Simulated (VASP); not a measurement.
A run of VASP 6.6.1 is set up as follows.

File INCAR:

```
  PREC = Accurate
  ENCUT = 520
  EDIFF = 1E-6
  ISMEAR = 0
  SIGMA = 0.1
  LREAL = F
  LASPH = T
  NELM = 100
  ALGO = Fast
  ISIF = 2
  LWAVE = F
  LCHARG = T
  GGA = PE
  IVDW = 12
  LELF = T
  LVHAR = T
  NBANDS = 38
```

The input KPOINTS:

```
regular mesh
0
Gamma
  6 6 10
```

POSCAR

```
BaAl9Fe2
1.0
    7.9168576229      0.0000000000      0.0000000000
   -3.9584288115      6.8561998196      0.0000000000
    0.0000000000      0.0000000000      3.8891314362
Ba Al Fe
1 9 2
Direct
    0.0000000000      0.0000000000      0.0000000000
    0.5000000000      0.0000000000      0.0000000000
    0.5000000000      0.5000000000      0.0000000000
    0.0000000000      0.5000000000      0.0000000000
    0.2153543098      0.4307086197      0.5000000000
    0.7846456902      0.2153543098      0.5000000000
    0.4307086197      0.2153543098      0.5000000000
    0.5692913803      0.7846456902      0.5000000000
    0.2153543098      0.7846456902      0.5000000000
    0.7846456902      0.5692913803      0.5000000000
    0.6666666667      0.3333333333      0.0000000000
    0.3333333333      0.6666666667      0.0000000000
```

Potentials or basis: VASP PAW PBE potentials, release 64 (Ba_sv, Al, Fe).

The run is started by

```sh
$ cat potpaw_PBE.64/Ba_sv/POTCAR potpaw_PBE.64/Al/POTCAR potpaw_PBE.64/Fe/POTCAR > POTCAR
$ mpirun -np 1 vasp_std > vasp.out
```

Question: Predict the dispersion energy per atom.

Answer: -0.331 eV.

Question: Estimate the largest force.

Answer: 0.025 eV/Å.

Question: Estimate the pressure.

Answer: 0.1 GPa.

Forces in eV/Å, atoms in the order of the input:
```
Ba   0.000  0.000  0.000
Al   0.000  0.000  0.000
Al   0.000  0.000  0.000
Al   0.000  0.000  0.000
Al   0.000  0.025  0.000
Al  -0.021  0.012  0.000
Al   0.021  0.012  0.000
Al  -0.021 -0.012  0.000
Al   0.021 -0.012  0.000
Al   0.000 -0.025  0.000
Fe   0.000  0.000  0.000
Fe   0.000  0.000  0.000
```

Caveat: pairwise dispersion overbinds metals, which lowers pressure and volume. Spin polarisation is off, so any magnetic state and its effect on volume and gap are missing.

The PBE+D3(BJ) single point behind this (12 atoms in its input) took 8.7 min (wall time) on one MPI rank of Intel Xeon Platinum 8488C (Sapphire Rapids). The host was shared, so the time is rough.
